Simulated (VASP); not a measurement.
# TeAs in VASP: single point with PBEsol

Aim: the single point of TeAs with PBEsol.

Program: VASP 6.6.1. These are calculated values, not measurements. Logs are shortened: lines on timing, memory, paths and dates and some standing lists are left out, and cuts for length are marked.

## 1. The cell of the first run

The cell holds a slab with vacuum, 4 atoms: a = 4.197 Å, b = 4.197 Å, c = 17.140 Å, α = 90.00°, β = 90.00°, γ = 60.00°.

## 2. Single point, PBEsol

INCAR reads:

```
SYSTEM = TeAs
  PREC = Accurate
  ENCUT = 400
  EDIFF = 1E-6
  ISMEAR = -1
  SIGMA = 0.1
  LREAL = .False.
  LASPH = .True.
  NELM = 120
  ALGO = Normal
  ISIF = 2
  LWAVE = .False.
  LCHARG = .False.
  LDIPOL = .True.
  IDIPOL = 3
  DIPOL = 0.5 0.5 0.500
  GGA = PS
  NBANDS = 19
  GGA_COMPAT = .False.
  NELMDL = -8
```

KPOINTS reads:

```
regular mesh
0
Gamma
  5 5 1
  0 0 0
```

POSCAR reads:

```
TeAs
1.0
    4.1969149200      0.0000000000      0.0000000000
    2.0984574600      3.6346349382      0.0000000000
    0.0000000000      0.0000000000     17.1401500239
Te As
2 2
Direct
    0.6666666667      0.6666666667      0.4500184264
    0.0000000000      0.0000000000      0.6499447209
    0.0000000000      0.0000000000      0.3500552791
    0.3333333333      0.3333333333      0.5499815736
```

Potentials or basis: VASP PAW PBE potentials, release 64 (Te, As).

Command:

```console
$ cat potpaw_PBE.64/Te/POTCAR potpaw_PBE.64/As/POTCAR > POTCAR
$ mpirun -np 1 vasp_std > vasp.out
```

OUTCAR:

```text
SYSTEM = TeAs
   PREC = Accurate
   ENCUT = 400
   EDIFF = 1E-6
   ISMEAR = -1
   LREAL = .False.
   LASPH = .True.
   NELM = 120
   ISIF = 2
   GGA = PS
   NELMDL = -8

 ion  position               nearest neighbor table
   1  0.667  0.667  0.450-   4 2.97   4 2.97   4 2.97   3 2.97   3 2.97   3 2.97
   2  0.000  0.000  0.650-   4 2.97   4 2.97   4 2.97
   3  0.000  0.000  0.350-   1 2.97   1 2.97   1 2.97
   4  0.333  0.333  0.550-   1 2.97   1 2.97   1 2.97   2 2.97   2 2.97   2 2.97

  LATTYP: Found a hexagonal cell.
 ALAT       =     4.1969149200
 C/A-ratio  =     4.0839879652

  Lattice vectors:

 A1 = (  -2.0984574600,  -3.6346349382,   0.0000000000)
 A2 = (   4.1969149200,   0.0000000000,   0.0000000000)
 A3 = (   0.0000000000,   0.0000000000,  17.1401500239)

Analysis of symmetry for initial positions (statically):
=====================================================================
 Subroutine PRICEL returns:
 Original cell was already a primitive cell.

 Routine SETGRP: Setting up the symmetry group for a
 hexagonal supercell.

 Subroutine GETGRP returns: Found  6 space group operations
 (whereof  6 operations were pure point group operations)
 out of a pool of 24 trial point group operations.

The static configuration has the point symmetry C_3v.

Analysis of symmetry for dynamics (positions and initial velocities):
=====================================================================
 Subroutine PRICEL returns:
 Original cell was already a primitive cell.

 Routine SETGRP: Setting up the symmetry group for a
 hexagonal supercell.

 Subroutine GETGRP returns: Found  6 space group operations
 (whereof  6 operations were pure point group operations)
 out of a pool of 24 trial point group operations.

The dynamic configuration has the point symmetry C_3v.

 Subroutine INISYM returns: Found  6 space group operations
 (whereof  6 operations are pure point group operations),
 and found     1 'primitive' translations

----------------------------------------------------------------------------------------

                                     Primitive cell

  volume of cell :     261.4602

  direct lattice vectors                    reciprocal lattice vectors
     4.196914920  0.000000000  0.000000000     0.238270258 -0.137565397  0.000000000
     2.098457460  3.634634938  0.000000000     0.000000000  0.275130795  0.000000000
     0.000000000  0.000000000 17.140150024     0.000000000  0.000000000  0.058342547
[... 74 lines left out ...]
   ISIF   =      2    stress and relaxation
   ISYM   =      2    0-nonsym 1-usesym 2-fastsym
   POTIM  = 0.5000    time-step for ionic-motion
   TEBEG  =    0.0;   TEEND  =   0.0 temperature during run
   PSTRESS=    0.0 pullay stress
   NELECT =      22.0000    total number of electrons
   NUPDOWN=      -1.0000    fix difference up-down
   EMIN   =  10.00;   EMAX   =-10.00  energy-range for DOS
   EFERMI =   0.00;   METHOD = LEGACY
   ISMEAR =    -1;   SIGMA  =   0.10  broadening in eV -4-tet -1-fermi 0-gaus
   EFERMI_NEDOS =   21; number of points for ismear=-14 and -15
   IALGO  =     38    algorithm
   IMIX   =      4    mixing-type and parameters
     AMIX     =   0.40;   BMIX     =  1.00
     AMIX_MAG =   1.60;   BMIX_MAG =  1.00
  volume/ion in A,a.u.               =      65.37       441.11
  Fermi-wavevector in a.u.,A,eV,Ry     =   0.717377  1.355645  7.001955  0.514629
  Thomas-Fermi vector in A             =   1.806041
   LORBIT       =      0    0 simple, 1 ext, 2 COOP (PROOUT), +10 PAW based schemes
   GGA     = PS    functional components
   LHFCALC =     F    Hartree Fock is set to
   AEXX    =    0.0000 exact exchange contribution
   IVDW    =     0    specifies the selected vdW correction
   LEPSILON=     F    determine dielectric tensor
   LRPA    =     F    only Hartree local field effects (RPA)
 non-spin polarized calculation
  energy-cutoff  :      400.00
  volume of cell :      261.46
 maximum number of plane-waves:      4780
   NGX = 13   NGY = 13   NGZ = 55

 dipolmoment           0.000000      0.000000      0.018142 electrons x Angstroem

 number of electron      21.9999998 magnetization

 dipolmoment           0.000000      0.000000     -0.015096 electrons x Angstroem

 Free energy of the ion-electron system (eV)
  ---------------------------------------------------
  ext. energy  EPLUGINS =         0.00000000
  ---------------------------------------------------
  free energy    TOTEN  =       -15.44859183 eV

  energy without entropy =      -15.33625656  energy(sigma->0) =      -15.39242419

 E-fermi :  -0.2951     XC(G=0):  -4.9414

 val. band max:       -0.3360001691   @ k =   0.0000   0.0000   0.0000
 cond. band min:      -0.0768268482   @ k =   0.2000  -0.0000   0.0000
 fundamental gap:      0.2591733209
 Fermi energy:        -0.2951299873

 k-point     1 :       0.0000    0.0000    0.0000
  band No.  band energies     occupation
      1     -14.0733      2.00000
      2     -12.5089      2.00000
      3     -10.3774      2.00000
      4      -8.3728      2.00000
      5      -2.7179      2.00000
      6      -2.7179      2.00000
[... 87 lines left out ...]
      6      -4.7395      2.00000
[... 11 lines left out ...]
     18       5.9249      0.00000
     19       6.2254      0.00000

------------------------ aborting loop because EDIFF is reached ----------------------------------------

 vacuum level on the upper side and lower side of the slab       (xc-potential included)        -0.296        -0.147

  FORCE on cell =-STRESS in cart. coord.  units (eV):
  Direction    XX          YY          ZZ          XY          YZ          ZX
  --------------------------------------------------------------------------------------
  -------------------------------------------------------------------------------------
  Total       -4.7270895     -4.7270895     -4.2452150      0.0000000      0.0000000      0.0000000
  in kB      -28.9666869    -28.9666869    -26.0138533      0.0000000      0.0000000      0.0000000
  external PRESSURE =     -27.9824090 kB  Pullay stress =       0.0000000 kB

 VOLUME and BASIS-vectors are now :
 -----------------------------------------------------------------------------
  energy-cutoff  :      400.00
  volume of cell :      261.46
      direct lattice vectors                 reciprocal lattice vectors
     4.196914920  0.000000000  0.000000000     0.238270258 -0.137565397  0.000000000
     2.098457460  3.634634938  0.000000000     0.000000000  0.275130795  0.000000000
     0.000000000  0.000000000 17.140150024     0.000000000  0.000000000  0.058342547

 POSITION                                       TOTAL-FORCE (eV/Angst)
 -----------------------------------------------------------------------------------
      4.19691      2.42309      7.71338         0.000000     -0.000000     -1.138309
      0.00000      0.00000     11.14015         0.000000      0.000000     -1.211480
      0.00000      0.00000      6.00000         0.000000     -0.000000      1.198758
      2.09846      1.21154      9.42677        -0.000000     -0.000000      1.151032
 -----------------------------------------------------------------------------------
    total drift:                               -0.000000     -0.000000     -0.000395

  FREE ENERGIE OF THE ION-ELECTRON SYSTEM (eV)
  ---------------------------------------------------
  free  energy   TOTEN  =       -15.4485918277 eV

  energy  without entropy=      -15.3362565594  energy(sigma->0) =      -15.39242419

 vacuum level on the upper side and lower side of the slab         4.120         4.281
```

stdout:

```text
POSCAR found type information on POSCAR TeAs
 POSCAR found :  2 types and       4 ions
 scaLAPACK will be used
 -----------------------------------------------------------------------------
|                                                                             |
|                                                                             |
|     You enforced a specific xc type in the INCAR file but a different       |
|     I HOPE YOU KNOW WHAT YOU ARE DOING!                                     |
|                                                                             |
 -----------------------------------------------------------------------------

 LDA part: xc-table for (Slater+PW92), standard interpolation
 POSCAR, INCAR and KPOINTS ok, starting setup
 FFT: planning ... GRIDC
 FFT: planning ... GRID_SOFT
 FFT: planning ... GRID
 WAVECAR not read
 entering main loop
```

Wall time 38 s (1 thread of Intel Xeon 8481C, shared host); peak memory 0.28 GiB.

Results:

```
Free energy            : -15.4486 eV
Largest force          : 1.211 eV/Å
Band gap on the k mesh : 0.05 eV (least direct gap 0.31 eV)
```

Forces in eV/Å, atoms in the order of the input:
```
Te   0.000  0.000 -1.138
Te   0.000  0.000 -1.211
As   0.000  0.000  1.199
As   0.000  0.000  1.151
```

Caveat: the PAW data sets were made with another functional, which shifts forces and pressure a little; spin-orbit coupling is left out, which moves the levels of the heavy elements.

The gap in the log of VASP goes by the Fermi energy; the results here count the filled bands.